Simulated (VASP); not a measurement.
A run of VASP 6.6.1 is set up as follows.

INCAR

```
PREC = Accurate ; ENCUT = 600
EDIFF = 1E-6 ; ISMEAR = -1
SIGMA = 0.05 ; LREAL = F
LASPH = T ; NELM = 80
ALGO = Normal ; ISIF = 3
LWAVE = F ; LCHARG = F
GGA = PS ; IBRION = 2
NSW = 80 ; EDIFFG = -0.02
PSTRESS = 200.0
```

File KPOINTS:

```
Automatic mesh
0
Gamma
  8 8 8
```

File POSCAR:

```
Ca
1.0
    0.0000000000      2.7942000000      2.7942000000
    2.7942000000      0.0000000000      2.7942000000
    2.7942000000      2.7942000000      0.0000000000
Ca
1
Direct
    0.0000000000      0.0000000000      0.0000000000
```

Potentials or basis: VASP PAW PBE potentials, release 64 (Ca_sv).

Run with:

```bash
$ cat potpaw_PBE.64/Ca_sv/POTCAR > POTCAR
$ mpirun -np 1 vasp_std > vasp.out
```

Estimate the band gap on the k mesh.

none (metal or under the smearing width).

Predict the relaxed cell.

a = 3.257 Å, b = 3.257 Å, c = 3.257 Å, α = 60.00°, β = 60.00°, γ = 60.00°.

Step by step:
```tsv
step	energy change (eV)	largest force (eV/Å)	pressure (GPa)	volume (Å³)
1	0.0000	0.0000	-1.16	43.63
2	2.4380	0.0000	55.43	16.42
3	0.6749	0.0000	19.55	24.59
4	0.7134	0.0000	20.41	24.28
5	0.6878	0.0000	19.84	24.48
6	0.6951	0.0000	20.01	24.42
```

Caveat: the cell is relaxed towards a set pressure, so the enthalpy falls and the energy may rise; the volume moved by over 15 % at a fixed basis, so the end points are rough; the PAW data sets were made with another functional, which shifts forces and pressure a little.

Time and hardware: the PBEsol cell relaxation behind this took 49 s on one MPI rank of Intel Xeon Platinum 8375C (Ice Lake). The host was shared with other jobs, which can slow a run.
